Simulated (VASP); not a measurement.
LiRh, 2 atoms in the cell. It takes space group P-6m2 (No. 187, hexagonal). Conventional cell: a = 2.652 Å, b = 2.652 Å, c = 4.327 Å, α = 90.00°, β = 90.00°, γ = 120.00°. Rh (site symmetry -6m2) has 6 Li at 2.65 Å and 6 Rh at 2.65 Å as nearest neighbours. Around Li (site symmetry -6m2) lie 6 Rh at 2.65 Å and 6 Li at 2.65 Å. The cell comes from a database or a generator and needn't be the stable form of this composition.

| Quantity | Value |
| --- | --- |
| Program | VASP 6.6.1 |
| Task | relaxation of cell and atoms |
| Functional | rSCAN |
| Potentials or basis | VASP PAW PBE potentials, release 64 (Rh_pv, Li_sv) |
| Cutoff | 600 eV |
| k mesh | 11 × 11 × 6 |
| Occupations | methfessel-paxton, width 0.1 eV |
| Spin | no spin polarisation |
| Further INCAR settings | ALGO = Normal; EDIFF = 1e-06; IBRION = 2; EDIFFG = -0.01; NSW = 40; ISIF = 3 |

Potentials or basis: VASP PAW PBE potentials, release 64 (Rh_pv, Li_sv).

Command:

```console
$ cat potpaw_PBE.64/Rh_pv/POTCAR potpaw_PBE.64/Li_sv/POTCAR > POTCAR
$ mpirun -np 1 vasp_std > vasp.out
```

Hardware: 1 thread of Intel(R) Xeon(R) Platinum 8488C (Sapphire Rapids), on a shared host.

Q: Estimate the wall time of this run.

A: Wall time 3.8 min on 1 thread of Intel(R) Xeon(R) Platinum 8488C (Sapphire Rapids) (shared host), peak memory 0.18 GiB. Counts: scf iterations 40, k points 64, ion steps 3.
